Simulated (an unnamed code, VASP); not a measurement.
**Cross-check of SrLiCl3 between VASP and the unnamed code**

Aim: how closely do two programs agree when they are given the same cell, functional and k mesh? The cell is taken from a series of runs on this material, whose earlier steps may have relaxed, scaled, displaced or heated it; both programs get it as it stands.

Main program and level: unnamed code; plane waves, with VASP 6.6.1 beside it; PBE.

The structure was built from a prototype and need not be the compound's stable phase.

## (1) Starting point

The structure is cubic, space group Pm-3m (No. 221). Conventional cell: a = 4.792 Å, b = 4.792 Å, c = 4.792 Å, α = 90.00°, β = 90.00°, γ = 90.00°. Sr has 12 Cl at 3.39 Å nearest. Nearest to Cl lie 2 Li at 2.40 Å and 4 Sr at 3.39 Å. Nearest to Li lie 6 Cl at 2.40 Å. As first built, before any earlier steps moved the atoms or strained the cell (in the runner's words): all Ba replaced by Sr and F replaced by Cl in the Pm-3m structure of BaLiF3. Farther neighbours and most contacts between anions are not listed.

## (2) the unnamed code: relaxation of cell and atoms, PBE

The unnamed code runs on its default PAW (the set named soft_2) files.

The relaxed volume is the usual yardstick between codes: in a stiff, nearly cubic crystal its relative difference is about their pressure difference at one cell divided by the bulk modulus.

The input, input.yaml:

```yaml
crystal:
  lattice:
    - [4.79172989, 0.0, 0.0]
    - [0.0, 4.79172989, 0.0]
    - [0.0, 0.0, 4.79172989]
  atoms:
    - { symbol: Sr, position: [0.0, 0.0, 0.0] }
    - { symbol: Cl, position: [0.5, 0.0, 0.5] }
    - { symbol: Cl, position: [0.5, 0.5, 0.0] }
    - { symbol: Cl, position: [0.0, 0.5, 0.5] }
    - { symbol: Li, position: [0.5, 0.5, 0.5] }
kpoints:
  mp_grid: { grid: [5, 5, 5] }
scf:
  occupations: { method: fermi_dirac, width: 0.05 }
hamiltonian:
  xc: pbe
output:
  forces: true
  stress: true
relax:
  f_tol: 0.02
  max_steps: 50
  cell: {}
```

Launch:

```bash
$ dft run input.yaml --threads 1 --pin off --max-ram 4096MiB --backend cpu --events-out ev --progress --plain --runs-dir out
```

Numbers of over 12 decimals in the logs are rounded to 6 here.

The program printed:

```text
Engine: dft, x86_64-unknown-linux-gnu
Pseudopotentials: kind: paw
Pseudopotential: Sr, paw, valence charge 10, recommended cutoff 420 eV (normal), Sr.paw
Pseudopotential: Cl, paw, valence charge 7, recommended cutoff 420 eV (normal), Cl.paw
Pseudopotential: Li, paw, valence charge 3, recommended cutoff 420 eV (normal), Li.paw
Functional definition: PBE
  parameter kappa = 0.804
  parameter beta = 0.066725
  exchange = pbe_x(kappa = kappa, mu = beta*pi^2/3)
  correlation = pbe_c(beta = beta)
Crystal: 5 atoms, lattice volume = 110.021 Å³
Basis set: ecut = 420 eV, 2109 PW (Γ), exchange–correlation on 72×72×72 points (8 copies of the dense FFT grid, shifted against one another)
Bands: 22, of which v1, the nominal top of the filled ones, is band 17 counted from 1 (16 counted from 0)
Symmetry: 48 space group operations
Space group: Pm-3m (ITA 221), of the structure as read, at distance tolerance 4.8e-5 Å
k-points: 10 of 125
Non-local potential: Sr, projectors of the file, l = 0: 3, l = 1: 2, l = 2: 2
Non-local potential: Cl, projectors of the file, l = 0: 2, l = 1: 2, l = 2: 2
Non-local potential: Li, projectors of the file, l = 0: 3, l = 1: 2, l = 2: 1
PAW form: soft (Blöchl's): semilocal exchange-correlation on the pseudo side does not see the compensation charge
PAW one-centre angular grid: Sr, 110 points (default); XC on 64 Gauss nodes
PAW one-centre angular grid: Cl, 110 points (default); XC on 64 Gauss nodes
PAW one-centre angular grid: Li, 110 points (default); XC on 64 Gauss nodes
Initial density: superposition of atomic densities (neutral atoms: chi_scale 0, normalization atom), corrected by the library's trained network
Initial wavefunctions: pseudopotential atomic-orbital guess
Functional: x = pbe(κ = 0.804, μ = 0.219515), c = pbe(β = 0.066725)
SCF iter   1: F=—  HF=-6997.702433 eV  |F-HF|=—  |Δ(HF+E_count)|=         —  Δρ=7.14e-4  dr2=9.91e-4  ethr=1.77e-3  ⟨swp⟩=9.4  Hψ=1306  notcnv=0
preconditioner: auto → Resta (q_TF=auto, 2.243 Å⁻¹)  ε∞=3.3  [insulator: Δε(μ)=4.182 eV  Ē_g=12.857 eV  σ=0.050 eV  W_gap=1.00  n_scr=18 (ndim 8)  ℏωp=19.4 eV  f_vac=0.000  D(μ)=0.00/eV (n_scr^D=0)  ε∞_Penn≈3.3]
SCF iter   2: F=—  HF=-6997.705381 eV  |F-HF|=—  |Δ(HF+E_count)|=   2.95e-3  Δρ=3.50e-4  dr2=1.55e-4  ethr=2.92e-6  ⟨swp⟩=3.1  Hψ=552  notcnv=0
SCF iter   3: F=—  HF=-6997.705391 eV  |F-HF|=—  |Δ(HF+E_count)|=   1.09e-5  Δρ=2.04e-4  dr2=4.62e-5  ethr=4.55e-7  ⟨swp⟩=2.5  Hψ=337  notcnv=0  defer=1
SCF iter   4: F=—  HF=-6997.705313 eV  |F-HF|=—  |Δ(HF+E_count)|=   7.86e-5  Δρ=3.54e-5  dr2=8.64e-7  ethr=1.36e-7  ⟨swp⟩=2.0  Hψ=360  notcnv=0  defer=2
iter 5 did not close the SCF: its close was put off for the readings that it lacked (scf_convergence_deferred on its scf_iter line)
SCF iter   5: F=-6997.705316 eV  HF=-6997.705316 eV  |F-HF|=2.82e-8  |Δ(HF+E_count)|=   3.27e-6  Δρ=5.15e-6  dr2=2.42e-8  ethr=2.54e-9  ⟨swp⟩=2.0  Hψ=367  notcnv=0  defer=2
SCF iter   6: F=-6997.705316 eV  HF=-6997.705316 eV  |F-HF|=2.93e-10  |Δ(HF+E_count)|=   3.65e-8  Δρ=1.17e-6  dr2=2.97e-9  ethr=7.11e-11  ⟨swp⟩=3.0  Hψ=895  notcnv=0
SCF 1 converged in 6 iterations: F = -6997.705316 eV  dr2 = 2.97e-9
  greatest PAW one-centre occupation: 1.000 electrons in one spin orbital (limit 2), on the Li atom at site 4 (counted from 0), in its partial waves of l = 0
relax step   1: F+E_penalty+E_count = -6997.70531622 eV  Δ(F+E_penalty+E_count) = +0.000e0 eV  max|allowed force component| = 4.352e-30 eV/Å  Δτ_max = 0.0000 Å  P = +0.303 GPa  Ω = 110.021 Å³  (6 SCF iters, dr2 threshold 1.00e-7 eV, accepted)
[...]
relax step   2: F+E_penalty+E_count = -6997.70615785 eV  Δ(F+E_penalty+E_count) = -8.416e-4 eV  max|allowed force component| = 2.616e-30 eV/Å  Δτ_max = 0.0000 Å  P = +0.058 GPa  Ω = 110.780 Å³  energy of the carried Pulay correction = -1.008e-5 eV  (4 SCF iters, dr2 threshold 2.30e-7 eV, accepted)
[...]
relax step   3: F+E_penalty+E_count = -6997.70618896 eV  Δ(F+E_penalty+E_count) = -3.111e-5 eV  max|allowed force component| = 5.029e-30 eV/Å  Δτ_max = 0.0000 Å  P = +0.001 GPa  Ω = 110.961 Å³  energy of the carried Pulay correction = -1.248e-5 eV  (4 SCF iters, dr2 threshold 8.44e-9 eV, accepted)
[...]
relax step   4: F+E_penalty+E_count = -6997.70620120 eV  Δ(F+E_penalty+E_count) = -1.224e-5 eV  max|allowed force component| = 1.052e-30 eV/Å  Δτ_max = 0.0000 Å  P = +0.001 GPa  Ω = 110.961 Å³  stress off target by 1.17e-3 GPa  SCF on the basis re-selected at this cell (its energy is not comparable with the rows above)  (5 SCF iters)
basis re-selected at this cell: Δ(F+E_penalty+E_count) = -1.224e-5 eV, ΔP = +0.000 GPa vs the last step (what re-selecting the basis moved, of the pressure what is left beyond the Pulay correction that the steps carried, after the strain that the cell walked since its last selection, with what the two solves' SCF thresholds leave and, on support functions, any second-order correction that the steps lacked; it is no m [...]
SCF converged after 5 iterations
Free energy (F): -6997.706201 eV
Harris-Foulkes:  -6997.706201 eV  (|F-HF|=9.19e-11)
Internal energy: -6997.706201 eV  (E = F + TS)
E sigma→0 (E₀):  -6997.706201 eV
Fermi energy:    5.944920 eV
--- Per-component energies (eV) ---
  E_band       = -225.335123
  E_kinetic    = 750.644984
  E_local      = -1357.859850  (includes V_loc(G=0)·N_el)
  E_nonlocal   = 253.775263
  E_hartree    = 358.230466
  E_xc         = -507.186206
  E_vxc        = -544.248636  (∫ρ·V_xc dr)
  E_paw        = -4693.647795  (= ΣΔE_a)
  E_vpaw       = -44.108040  (= ΣTr[D̂ρ^β])
  E_aug_tail   = 0.000282  (compensation charges beyond the density's cutoff)
  E_ewald      = -1801.663345
  E_smearing   = -0.000000  (= −TS)
  E_closure    = -0.000000  (closes the sum)
  Σ components = -6997.706201   (vs F -6997.706201, Δ=0.00e0)
--- Forces (eV/Å), atoms counted from 1 ---
  atom   1  Sr     0.00000000     0.00000000     0.00000000
  atom   2  Cl     0.00000000    -0.00000000    -0.00000000
  atom   3  Cl    -0.00000000    -0.00000000    -0.00000000
  atom   4  Cl     0.00000000    -0.00000000     0.00000000
  atom   5  Li     0.00000000    -0.00000000    -0.00000000
  max |Σ_I F_I| component: 2.17e-30 eV/Å
--- Stress (GPa, compression-positive) ---
        0.001174      -0.000000       0.000000
       -0.000000       0.001174       0.000000
        0.000000       0.000000       0.001174
  P = ⅓ Tr σ = 0.0012 GPa (0.012 kbar)
--- Relaxed structure (3 steps of the walk, 3 accepted, 1 SCFs on fresh bases) ---
  F+E_penalty+E_count = -6997.70620120 eV   max|allowed force component| = 1.052e-30 eV/Å   (the final SCF, on the basis selected at the relaxed cell)
  cell:  # Å, volume = 110.9608 Å³
    - [4.805330, 0, 0]
    - [0, 4.805330, 0]
    - [0, 0, 4.805330]
  atoms:
    - { symbol: Sr, position: [0, 0, 0] }
    - { symbol: Cl, position: [0.5, 0, 0.5] }
    - { symbol: Cl, position: [0.5, 0.5, 0] }
    - { symbol: Cl, position: [0, 0.5, 0.5] }
    - { symbol: Li, position: [0.5, 0.5, 0.5] }
```

Elapsed: 4.4 s, on 1 thread of Intel Xeon 6975P-C (Granite Rapids), shared host; peak memory 0.41 GiB.

The column dr2 measures how far the density is from self-consistency, as an energy; F and HF (Harris–Foulkes) agree once it is small.

## (3) VASP: relaxation of cell and atoms, PBE

The same cell, functional, mesh and smearing now go to VASP, with its own data sets.

Lines of VASP's logs that name or quote its potential files are left out.

The input, INCAR:

```
SYSTEM = SrLiCl3
PREC = Accurate
ENCUT = 750
EDIFF = 1E-07
NELM = 120
ISMEAR = -1
SIGMA = 0.05
LREAL = .FALSE.
ALGO = Normal
GGA = PE
NBANDS = 23
LORBIT = 11
LWAVE = .FALSE.
LCHARG = .FALSE.
ISIF = 3
IBRION = 2
NSW = 80
EDIFFG = -0.005
LASPH = .TRUE.
GGA_COMPAT = .FALSE.
NELMIN = 4
EFERMI = MIDGAP
KPAR = 2
```

The input, POSCAR:

```
SrLiCl3
1.0
    4.7917300000      0.0000000000      0.0000000000
    0.0000000000      4.7917300000      0.0000000000
    0.0000000000      0.0000000000      4.7917300000
Sr Cl Li
1 3 1
Direct
    0.0000000000      0.0000000000      0.0000000000
    0.5000000000      0.0000000000      0.5000000000
    0.5000000000      0.5000000000      0.0000000000
    0.0000000000      0.5000000000      0.5000000000
    0.5000000000      0.5000000000      0.5000000000
```

The input, KPOINTS:

```
Automatic mesh
0
Gamma
5 5 5
0 0 0
```

PAW data sets: Sr_sv, Cl and Li_sv (PBE family, release 64).

Launch:

```bash
$ mpirun -np 2 vasp_std
```

The program printed:

```text
[banner, memory and clock lines left out]
running    2 mpi-ranks, on    1 nodes
 distrk:  each k-point on    1 cores,    2 groups
 distr:  one band on    1 cores,    1 groups

 POSCAR found type information on POSCAR SrClLi
 POSCAR found :  3 types and       5 ions
 LDA part: xc-table for (Slater+PW92), standard interpolation
 POSCAR, INCAR and KPOINTS ok, starting setup
 FFT: planning ... GRIDC
 FFT: planning ... GRID_SOFT
 FFT: planning ... GRID
 WAVECAR not read
 entering main loop
       N       E                     dE             d eps       ncg     rms          rms(c)
DAV:   1     0.263045098702E+03    0.26305E+03   -0.19539E+04   460   0.182E+03
DAV:   2     0.172780564004E+01   -0.26132E+03   -0.25046E+03   630   0.324E+02
DAV:   3    -0.179228245516E+02   -0.19651E+02   -0.19574E+02   648   0.824E+01
DAV:   4    -0.200843627122E+02   -0.21615E+01   -0.21602E+01   846   0.176E+01
DAV:   5    -0.201201513558E+02   -0.35789E-01   -0.35788E-01   617   0.238E+00    0.771E+00
DAV:   6    -0.194791256505E+02    0.64103E+00   -0.93378E-01   558   0.581E+00    0.538E+00
DAV:   7    -0.193328619103E+02    0.14626E+00   -0.67703E-01   572   0.456E+00    0.231E+00
DAV:   8    -0.193278838111E+02    0.49781E-02   -0.13960E-01   661   0.187E+00    0.513E-01
DAV:   9    -0.193279376233E+02   -0.53812E-04   -0.70836E-03   613   0.427E-01    0.270E-01
DAV:  10    -0.193281628017E+02   -0.22518E-03   -0.18056E-03   623   0.225E-01    0.331E-02
DAV:  11    -0.193281808561E+02   -0.18054E-04   -0.13291E-04   709   0.458E-02    0.209E-02
DAV:  12    -0.193281857652E+02   -0.49091E-05   -0.60580E-06   671   0.121E-02    0.116E-02
DAV:  13    -0.193281911655E+02   -0.54003E-05   -0.62681E-06   582   0.160E-02    0.194E-03
DAV:  14    -0.193281910769E+02    0.88545E-07   -0.14581E-07   483   0.215E-03
   1 F= -.19328191E+02 E0= -.19328191E+02  d E =-.193282E+02
 curvature:   0.00 expect dE= 0.000E+00 dE for cont linesearch  0.000E+00
 trial: gam= 0.00000 g(F)=  0.000E+00 g(S)=  0.119E-02 ort = 0.000E+00 (trialstep = 0.100E+01)
 search vector abs. value=  0.119E-02
 bond charge predicted
       N       E                     dE             d eps       ncg     rms          rms(c)
DAV:   1    -0.193353866175E+02   -0.71955E-02   -0.14339E-01   579   0.221E+00    0.541E-01
DAV:   2    -0.193300656251E+02    0.53210E-02   -0.14081E-02   563   0.625E-01    0.192E-01
DAV:   3    -0.193290084589E+02    0.10572E-02   -0.31619E-03   750   0.272E-01    0.125E-01
DAV:   4    -0.193289673481E+02    0.41111E-04   -0.20229E-04   875   0.651E-02    0.714E-02
DAV:   5    -0.193289695478E+02   -0.21997E-05   -0.90971E-05   784   0.410E-02    0.255E-02
DAV:   6    -0.193289670616E+02    0.24862E-05   -0.53127E-06   523   0.134E-02    0.271E-03
DAV:   7    -0.193289666278E+02    0.43384E-06   -0.35908E-07   541   0.379E-03    0.149E-03
DAV:   8    -0.193289665659E+02    0.61891E-07   -0.39742E-08   307   0.135E-03
   2 F= -.19328967E+02 E0= -.19328967E+02  d E =-.775489E-03
 trial-energy change:   -0.000775  1 .order   -0.000771   -0.001192   -0.000351
 step:   1.3999(harm=  1.4167)  dis= 0.00000  next Energy=   -19.329037 (dE=-0.846E-03)
 bond charge predicted
       N       E                     dE             d eps       ncg     rms          rms(c)
DAV:   1    -0.193300687704E+02   -0.11021E-02   -0.22922E-02   579   0.883E-01    0.216E-01
DAV:   2    -0.193292237339E+02    0.84504E-03   -0.22517E-03   555   0.250E-01    0.764E-02
DAV:   3    -0.193290554137E+02    0.16832E-03   -0.50730E-04   750   0.109E-01    0.493E-02
DAV:   4    -0.193290449596E+02    0.10454E-04   -0.32917E-05   875   0.262E-02    0.281E-02
DAV:   5    -0.193290422143E+02    0.27453E-05   -0.14114E-05   791   0.162E-02    0.103E-02
DAV:   6    -0.193290410616E+02    0.11526E-05   -0.83323E-07   537   0.530E-03    0.106E-03
DAV:   7    -0.193290408815E+02    0.18010E-06   -0.49814E-08   377   0.152E-03    0.519E-04
DAV:   8    -0.193290408648E+02    0.16756E-07   -0.84775E-09   258   0.640E-04
   3 F= -.19329041E+02 E0= -.19329041E+02  d E =-.849788E-03
 curvature:  -0.71 expect dE=-0.159E-06 dE for cont linesearch -0.159E-06
 trial: gam=-0.01355 g(F)=  0.743E-65 g(S)=  0.225E-06 ort = 0.164E-04 (trialstep = 0.108E+01)
 search vector abs. value=  0.142E-09
 reached required accuracy - stopping structural energy minimisation
```

From OUTCAR (step 3):

```text
ion  position               nearest neighbor table
   1  0.000  0.000  0.000-   2 3.39   3 3.39   4 3.39   2 3.39   4 3.39   3 3.39   4 3.39   4 3.39
                             2 3.39   3 3.39   2 3.39   3 3.39
   2  0.500  0.000  0.500-   5 2.40   5 2.40   1 3.39   1 3.39   1 3.39   1 3.39
   3  0.500  0.500  0.000-   5 2.40   5 2.40   1 3.39   1 3.39   1 3.39   1 3.39
   4  0.000  0.500  0.500-   5 2.40   5 2.40   1 3.39   1 3.39   1 3.39   1 3.39
   5  0.500  0.500  0.500-   2 2.40   3 2.40   4 2.40   3 2.40   2 2.40   4 2.40

  LATTYP: Found a simple cubic cell.
 ALAT       =     4.7917300000

 Subroutine GETGRP returns: Found 48 space group operations
 (whereof 48 operations were pure point group operations)

The static configuration has the point symmetry O_h .

 Found     10 irreducible k-points:

   k-points           NKPTS =     10   k-points in BZ     NKDIM =     10   number of bands    NBANDS=     23

   dimension x,y,z NGX =    48 NGY =   48 NGZ =   48
   dimension x,y,z NGXF=    96 NGYF=   96 NGZF=   96

   ENCUT  =  750.0 eV  55.12 Ry    7.42 a.u.  10.70 10.70 10.70*2*pi/ulx,y,z

   NELECT =      34.0000    total number of electrons

 k-points in reciprocal lattice and weights: Automatic mesh
   0.00000000  0.00000000  0.00000000       0.008
   0.20000000  0.00000000  0.00000000       0.048
   0.40000000  0.00000000  0.00000000       0.048
   0.20000000  0.20000000  0.00000000       0.096
   0.40000000  0.20000000  0.00000000       0.192
   0.40000000  0.40000000  0.00000000       0.096
   0.20000000  0.20000000  0.20000000       0.064
   0.40000000  0.20000000  0.20000000       0.192
   0.40000000  0.40000000  0.20000000       0.192
   0.40000000  0.40000000  0.40000000       0.064

 average (electrostatic) potential at core
       1 -39.2122       2 -92.1494       3 -92.1494       4 -92.1494       5 -60.8947

 E-fermi :   3.2494

 k-point     1 :       0.0000    0.0000    0.0000
  band No.  band energies     occupation
    ...
     13       0.3541      2.00000
     14       0.3541      2.00000
     15       1.1053      2.00000
     16       1.1053      2.00000
     17       1.1053      2.00000
     18       5.3222      0.00000
     19       5.7427      0.00000
     20       5.7427      0.00000
     21       6.7712      0.00000
     22       6.7712      0.00000
    ...

 k-point     2 :       0.2000    0.0000    0.0000
  band No.  band energies     occupation
    ...
     13       0.2202      2.00000
     14       0.2202      2.00000
     15       0.7065      2.00000
     16       0.9823      2.00000
     17       0.9823      2.00000
     18       5.9535      0.00000
     19       6.0999      0.00000
     20       6.2315      0.00000
     21       6.8677      0.00000
     22       7.2303      0.00000
    ...

 k-point     3 :       0.4000    0.0000    0.0000
  band No.  band energies     occupation
    ...
     13      -0.0351      2.00000
     14      -0.0351      2.00000
     15      -0.0054      2.00000
     16       0.8076      2.00000
     17       0.8076      2.00000
     18       6.7346      0.00000
     19       7.0462      0.00000
     20       7.0780      0.00000
     21       7.4488      0.00000
     22       8.1885      0.00000
    ...

  Total        0.0027879      0.0027879      0.0027879      0.0000000      0.0000000      0.0000000
  in kB        0.0402672      0.0402672      0.0402672      0.0000000      0.0000000      0.0000000
  external PRESSURE =       0.0402672 kB  Pullay stress =       0.0000000 kB

  energy-cutoff  :      750.00
  volume of cell :      110.93
      direct lattice vectors                 reciprocal lattice vectors
     4.804864100  0.000000000 -0.000000000     0.208122432 -0.000000000 -0.000000000
     0.000000000  4.804864100  0.000000000    -0.000000000  0.208122432 -0.000000000
     0.000000000  0.000000000  4.804864100     0.000000000 -0.000000000  0.208122432

 POSITION                                       TOTAL-FORCE (eV/Angst)
 -----------------------------------------------------------------------------------
      0.00000      0.00000      0.00000         0.000000     -0.000000      0.000000
      2.40243      0.00000      2.40243         0.000000     -0.000000      0.000000
      2.40243      2.40243     -0.00000        -0.000000     -0.000000      0.000000
      0.00000      2.40243      2.40243        -0.000000     -0.000000      0.000000
      2.40243      2.40243      2.40243         0.000000      0.000000      0.000000
 -----------------------------------------------------------------------------------
    total drift:                                0.000000     -0.000000     -0.000000

  FREE ENERGIE OF THE ION-ELECTRON SYSTEM (eV)
  ---------------------------------------------------
  free  energy   TOTEN  =       -19.3290408648 eV

  energy  without entropy=      -19.3290408648  energy(sigma->0) =      -19.32904086

 reached required accuracy - stopping structural energy minimisation

 total charge
# of ion       s       p       d       tot
------------------------------------------
    1        1.984   5.750   0.091   7.824
    2        1.595   3.577   0.000   5.172
    3        1.595   3.577   0.000   5.172
    4        1.595   3.577   0.000   5.172
    5        2.016   0.051   0.000   2.068
--------------------------------------------------
tot          8.784  16.533   0.091  25.407

[... 3 further parts left out ...]
```

CONTCAR:

```
SrLiCl3
   1.00000000000000
     4.8048641002024670    0.0000000000000000   -0.0000000000000000
     0.0000000000000000    4.8048641002024670    0.0000000000000000
     0.0000000000000000    0.0000000000000000    4.8048641002024670
  Sr              Cl              Li
     1     3     1
Direct
     0.0000000000000000    0.0000000000000000    0.0000000000000000
     0.5000000000000000    0.0000000000000000    0.5000000000000000
     0.5000000000000000    0.5000000000000000    0.0000000000000000
     0.0000000000000000    0.5000000000000000    0.5000000000000000
     0.5000000000000000    0.5000000000000000    0.5000000000000000
```

The run keeps the 48 symmetry operations of its start, so it cannot find a distortion of lower symmetry.

## (4) Differences

Known differences besides the potentials themselves: the cutoff is 420 eV in the unnamed code and 750 eV in VASP; the unnamed code adds a Pulay correction to the stress that steers its cell, VASP none. Total energies have different zeros and are not compared.

The two programs side by side:

```tsv
quantity	unnamed code	VASP	difference
volume (Å³)	110.96	110.93	+0.03 %
edge a after relaxation, in the typed setting (Å)	4.805	4.805	+0.01 %
```

## (5) Outcome

| Item | Value |
| --- | --- |
| difference in volume (relaxation of cell and atoms, PBE) | 0.029 % |

In words: The difference in volume is 0.029 % (relaxation of cell and atoms, PBE), within the 1.2 % picked in this series as the mark of a large difference, as far as the stopping tolerances let one tell. How closely two codes agree says nothing of how well the functional describes the real material.

[Lines on the potential files, build, host, timing and source positions are cut from VASP's logs without a mark.]

[Logs are printed without paths, hosts, clocks, repeated set-up lines and the standing remarks that a program may print on its own settings, such as how far it seeks lower states.]

[Hosts, paths, dates, database ids (printed as entryN), source tags and the programs' standing remarks are cut or masked in the printed files.]

[VASP runs that did not converge can be left out without a line of their own.]
